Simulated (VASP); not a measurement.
# Cu3Pd (Pm-3m) in VASP: notebook, part 2 of 3

VASP 6.6.1.

## Step 4: Single point, r2SCAN (11.27 Å³/atom)

This run uses another cell than the first one, of 11.27 Å³/atom.

Input file POSCAR:

```
Cu3Pd
1.0
    3.5585351214      0.0000000000      0.0000000000
    0.0000000000      3.5585351214      0.0000000000
    0.0000000000      0.0000000000      3.5585351214
Cu Pd
3 1
Direct
    0.0000000000      0.5000000000      0.5000000000
    0.5000000000      0.0000000000      0.5000000000
    0.5000000000      0.5000000000      0.0000000000
    0.0000000000      0.0000000000      0.0000000000
```

Input file INCAR.step1:

```
ALGO = Normal
EDIFF = 1E-4
ENCUT = 520
GGA = PE
ISMEAR = 0
LASPH = T
LCHARG = F
LREAL = F
LWAVE = T
NBANDS = 30
NELM = 80
PREC = Accurate
SIGMA = 0.1
```

Input file INCAR.step2:

```
ALGO = Normal
EDIFF = 1E-7
ENCUT = 520
ISIF = 2
ISMEAR = 0
ISTART = 1
LASPH = T
LCHARG = F
LMIXTAU = T
LREAL = F
LWAVE = F
METAGGA = R2SCAN
NBANDS = 30
NELM = 80
PREC = Accurate
SIGMA = 0.1
```

Input file KPOINTS:

```
k-points
0
Gamma
  12 12 12
```

Command:

```
> cat potpaw_PBE.64/Cu/POTCAR potpaw_PBE.64/Pd/POTCAR > POTCAR
> cp INCAR.step1 INCAR
> mpirun -np 1 vasp_std > vasp.out
> cp INCAR.step2 INCAR
> mpirun -np 1 vasp_std > vasp.out
```

It took 10 min on 1 thread of Intel Xeon 8259CL, shared host; peak memory 0.24 GiB.

Results (log left out):

| Item | Value |
| --- | --- |
| Free energy | -55.5654 eV |
| Pressure | 21.3 GPa |
| Band gap on the k mesh | zero (an odd number of electrons rules out a gap without spin polarisation) |

Levels at points of the mesh, in eV from the Fermi level:
```
           k point  band 18  band 19  band 20  band 21  band 22  band 23  band 24  band 25
(0.00, 0.00, 0.00)    -0.99    -0.45    -0.45    -0.45     2.20     2.20     2.20     9.37
(0.50, 0.00, 0.00)    -1.90    -1.79    -1.43    -1.39    -0.48     7.82     7.82     8.05
(0.50, 0.50, 0.00)    -2.18    -1.88    -1.88     0.08     0.08     1.34     1.46    10.31
(0.50, 0.50, 0.50)    -1.04    -1.04    -0.87    -0.87    -0.34    -0.34    -0.34     5.89
```

Caveat: the cell stands under pressure; the PAW data sets were made with another functional, which shifts forces and pressure a little.

## Step 5: Single point, r2SCAN (11.64 Å³/atom)

This run uses another cell than the first one, of 11.64 Å³/atom.

Input file POSCAR:

```
Cu3Pd
1.0
    3.5972178816      0.0000000000      0.0000000000
    0.0000000000      3.5972178816      0.0000000000
    0.0000000000      0.0000000000      3.5972178816
Cu Pd
3 1
Direct
    0.0000000000      0.5000000000      0.5000000000
    0.5000000000      0.0000000000      0.5000000000
    0.5000000000      0.5000000000      0.0000000000
    0.0000000000      0.0000000000      0.0000000000
```

Input file INCAR.step1:

```
SYSTEM = Cu3Pd
ALGO = Normal ; EDIFF = 1E-4
ENCUT = 520 ; GGA = PE
ISMEAR = 0 ; LASPH = .True.
LCHARG = .False. ; LREAL = .False.
LWAVE = .True. ; NBANDS = 30
NELM = 60 ; PREC = Accurate
SIGMA = 0.1
```

Input file INCAR.step2:

```
SYSTEM = Cu3Pd
ALGO = Normal ; EDIFF = 1E-6
ENCUT = 520 ; ISIF = 2
ISMEAR = 0 ; ISTART = 1
LASPH = .True. ; LCHARG = .False.
LMIXTAU = .True. ; LREAL = .False.
LWAVE = .False. ; METAGGA = R2SCAN
NBANDS = 30 ; NELM = 60
PREC = Accurate ; SIGMA = 0.1
```

Input file KPOINTS:

```
k-points
0
Gamma
  12 12 12
  0 0 0
```

Potentials or basis: VASP PAW PBE potentials, release 64 (Cu, Pd).

Command:

```
> cat potpaw_PBE.64/Cu/POTCAR potpaw_PBE.64/Pd/POTCAR > POTCAR
> cp INCAR.step1 INCAR
> mpirun -np 1 vasp_std > vasp.out
> cp INCAR.step2 INCAR
> mpirun -np 1 vasp_std > vasp.out
```

OUTCAR:

```text
SYSTEM = Cu3Pd
   EDIFF = 1E-6
   ENCUT = 520
   ISIF = 2
   ISMEAR = 0
   ISTART = 1
   LASPH = .True.
   LREAL = .False.
   METAGGA = R2SCAN
   NELM = 60
   PREC = Accurate

 ion  position               nearest neighbor table
   1  0.000  0.500  0.500-   2 2.54   3 2.54   4 2.54   3 2.54   4 2.54   2 2.54   4 2.54   4 2.54
                             2 2.54   3 2.54   3 2.54   2 2.54
   2  0.500  0.000  0.500-   1 2.54   3 2.54   4 2.54   3 2.54   4 2.54   1 2.54   3 2.54   3 2.54
                             1 2.54   4 2.54   4 2.54   1 2.54
   3  0.500  0.500  0.000-   1 2.54   2 2.54   4 2.54   1 2.54   2 2.54   2 2.54   4 2.54   2 2.54
                             1 2.54   4 2.54   1 2.54   4 2.54
   4  0.000  0.000  0.000-   1 2.54   2 2.54   3 2.54   1 2.54   2 2.54   1 2.54   3 2.54   1 2.54
                             2 2.54   3 2.54   2 2.54   3 2.54

  LATTYP: Found a simple cubic cell.
 ALAT       =     3.5972178816

  Lattice vectors:

 A1 = (   3.5972178816,   0.0000000000,   0.0000000000)
 A2 = (   0.0000000000,   3.5972178816,   0.0000000000)
 A3 = (   0.0000000000,   0.0000000000,   3.5972178816)

Analysis of symmetry for initial positions (statically):
=====================================================================
 Subroutine PRICEL returns:
 Original cell was already a primitive cell.

 Routine SETGRP: Setting up the symmetry group for a
 simple cubic supercell.

 Subroutine GETGRP returns: Found 48 space group operations
 (whereof 48 operations were pure point group operations)
 out of a pool of 48 trial point group operations.

The static configuration has the point symmetry O_h .

Analysis of symmetry for dynamics (positions and initial velocities):
=====================================================================
 Subroutine PRICEL returns:
 Original cell was already a primitive cell.

 Routine SETGRP: Setting up the symmetry group for a
 simple cubic supercell.

 Subroutine GETGRP returns: Found 48 space group operations
 (whereof 48 operations were pure point group operations)
 out of a pool of 48 trial point group operations.

The dynamic configuration has the point symmetry O_h .

 Subroutine INISYM returns: Found 48 space group operations
 (whereof 48 operations are pure point group operations),
 and found     1 'primitive' translations

----------------------------------------------------------------------------------------

                                     Primitive cell

  volume of cell :      46.5479

  direct lattice vectors                    reciprocal lattice vectors
     3.597217882  0.000000000  0.000000000     0.277992613  0.000000000  0.000000000
     0.000000000  3.597217882  0.000000000     0.000000000  0.277992613  0.000000000
     0.000000000  0.000000000  3.597217882     0.000000000  0.000000000  0.277992613

  length of vectors
     3.597217882  3.597217882  3.597217882     0.277992613  0.277992613  0.277992613

  position of ions in fractional coordinates (direct lattice)
     0.000000000  0.500000000  0.500000000
     0.500000000  0.000000000  0.500000000
     0.500000000  0.500000000  0.000000000
     0.000000000  0.000000000  0.000000000

  ion indices of the primitive-cell ions
   primitive index   ion index
                 1           1
                 2           2
                 3           3
                 4           4
[... 28 lines left out ...]
            Coordinates               Weight
  0.000000  0.000000  0.000000      1.000000
  0.083333  0.000000  0.000000      6.000000
  0.166667  0.000000  0.000000      6.000000
  0.250000  0.000000  0.000000      6.000000
  0.333333  0.000000  0.000000      6.000000
  0.416667  0.000000  0.000000      6.000000
[... 16 lines left out ...]
  0.333333  0.333333  0.000000     12.000000
  0.416667  0.333333  0.000000     24.000000
 [... further k-points ...]
   k-points           NKPTS =     84   k-points in BZ     NKDIM =     84   number of bands    NBANDS=     30
   number of dos      NEDOS =    301   number of ions     NIONS =      4
   total plane-waves  NPLWV =  21952
   dimension x,y,z NGX =    28 NGY =   28 NGZ =   28
   dimension x,y,z NGXF=    56 NGYF=   56 NGZF=   56
   ions per type =               3   1
   NGX,Y,Z   is equivalent  to a cutoff of  12.94, 12.94, 12.94 a.u.
   NGXF,Y,Z  is equivalent  to a cutoff of  25.88, 25.88, 25.88 a.u.
 SYSTEM =  Cu3Pd
   PREC   = accura    normal or accurate (medium, high low for compatibility)
   ISTART =      1    job   : 0-new  1-cont  2-samecut
   ICHARG =      0    charge: 1-file 2-atom 10-const
   ISPIN  =      1    spin polarized calculation?
   LNONCOLLINEAR =      F non collinear calculations
   LSORBIT =      F    spin-orbit coupling
   LASPH  =      T    aspherical Exc in radial PAW
   ENCUT  =  520.0 eV  38.22 Ry    6.18 a.u.   6.69  6.69  6.69*2*pi/ulx,y,z
   NELM   =     60;   NELMIN=  2; NELMDL=  0     # of ELM steps
   EDIFF  = 0.1E-05   stopping-criterion for ELM
   LREAL  =      F    real-space projection
   EDIFFG = 0.1E-04   stopping-criterion for IOM
   NSW    =      0    number of steps for IOM
   IBRION =     -1    ionic relax: 0-MD 1-quasi-New 2-CG
   NFREE  =      0    steps in history (QN), initial steepest desc. (CG)
   ISIF   =      2    stress and relaxation
   ISYM   =      2    0-nonsym 1-usesym 2-fastsym
   POTIM  = 0.5000    time-step for ionic-motion
   TEBEG  =    0.0;   TEEND  =   0.0 temperature during run
   PSTRESS=    0.0 pullay stress
   NELECT =      43.0000    total number of electrons
   NUPDOWN=      -1.0000    fix difference up-down
   EMIN   =  10.00;   EMAX   =-10.00  energy-range for DOS
   EFERMI =   0.00;   METHOD = LEGACY
   ISMEAR =     0;   SIGMA  =   0.10  broadening in eV -4-tet -1-fermi 0-gaus
   EFERMI_NEDOS =   21; number of points for ismear=-14 and -15
   IALGO  =     38    algorithm
   IMIX   =      4    mixing-type and parameters
     AMIX     =   0.40;   BMIX     =  1.00
     AMIX_MAG =   1.60;   BMIX_MAG =  1.00
  volume/ion in A,a.u.               =      11.64        78.53
  Fermi-wavevector in a.u.,A,eV,Ry     =   1.594401  3.012981 34.587571  2.542115
  Thomas-Fermi vector in A             =   2.692481
   LORBIT       =      0    0 simple, 1 ext, 2 COOP (PROOUT), +10 PAW based schemes
   METAGGA = R2SCAN    functional components
   LHFCALC =     F    Hartree Fock is set to
   AEXX    =    0.0000 exact exchange contribution
   IVDW    =     0    specifies the selected vdW correction
   LEPSILON=     F    determine dielectric tensor
   LRPA    =     F    only Hartree local field effects (RPA)
 non-spin polarized calculation
 Gauss-broadening in eV      SIGMA  =   0.10
  energy-cutoff  :      520.00
  volume of cell :       46.55
 maximum number of plane-waves:      1273
 NGX is ok and might be reduce to    28
   NGX = 13   NGY = 13   NGZ = 13

 number of electron      42.9999906 magnetization

 Free energy of the ion-electron system (eV)
  ---------------------------------------------------
  ext. energy  EPLUGINS =         0.00000000
  ---------------------------------------------------
  free energy    TOTEN  =       -55.72504442 eV

  energy without entropy =      -55.71915808  energy(sigma->0) =      -55.72210125

 E-fermi :   8.9820     XC(G=0): -14.3607

 val. band max:        8.9776109346   @ k =   0.4167   0.3333   0.0833
 cond. band min:       8.9971375082   @ k =   0.5000   0.5000   0.2500
 fundamental gap:      0.0195265735
 Fermi energy:         8.9819510803

 k-point     1 :       0.0000    0.0000    0.0000
  band No.  band energies     occupation
      1      -0.4587      2.00000
      2       3.0962      2.00000
      3       3.0962      2.00000
      4       3.9403      2.00000
      5       3.9403      2.00000
      6       3.9403      2.00000
[... 781 lines left out ...]
     29      22.0391      0.00000
     30      23.0144      0.00000

 [... further k-points ...]

------------------------ aborting loop because EDIFF is reached ----------------------------------------

  FORCE on cell =-STRESS in cart. coord.  units (eV):
  Direction    XX          YY          ZZ          XY          YZ          ZX
  --------------------------------------------------------------------------------------
  -------------------------------------------------------------------------------------
  Total        3.8187126      3.8187126      3.8187126      0.0000000     -0.0000000     -0.0000000
  in kB      131.4399307    131.4399307    131.4399307      0.0000000     -0.0000000     -0.0000000
  external PRESSURE =     131.4399307 kB  Pullay stress =       0.0000000 kB

 VOLUME and BASIS-vectors are now :
 -----------------------------------------------------------------------------
  energy-cutoff  :      520.00
  volume of cell :       46.55
      direct lattice vectors                 reciprocal lattice vectors
     3.597217882  0.000000000  0.000000000     0.277992613  0.000000000  0.000000000
     0.000000000  3.597217882  0.000000000     0.000000000  0.277992613  0.000000000
     0.000000000  0.000000000  3.597217882     0.000000000  0.000000000  0.277992613

 POSITION                                       TOTAL-FORCE (eV/Angst)
 -----------------------------------------------------------------------------------
      0.00000      1.79861      1.79861         0.000000      0.000000      0.000000
      1.79861      0.00000      1.79861         0.000000      0.000000      0.000000
      1.79861      1.79861      0.00000         0.000000      0.000000      0.000000
      0.00000      0.00000      0.00000         0.000000      0.000000      0.000000
 -----------------------------------------------------------------------------------
    total drift:                                0.000000      0.000000      0.000000

  FREE ENERGIE OF THE ION-ELECTRON SYSTEM (eV)
  ---------------------------------------------------
  free  energy   TOTEN  =       -55.7250444246 eV

  energy  without entropy=      -55.7191580836  energy(sigma->0) =      -55.72210125
```

It took 7.9 min on 1 thread of Intel Xeon 8259CL, shared host; peak memory 0.24 GiB.

Results:

| Property | Result |
| --- | --- |
| Free energy | -55.7250 eV |
| Pressure | 13.1 GPa |
| Band gap on the k mesh | zero (an odd number of electrons rules out a gap without spin polarisation) |

Caveat: the cell stands under pressure; the PAW data sets were made with another functional, which shifts forces and pressure a little.

(Part 2 of 3 ends here.)
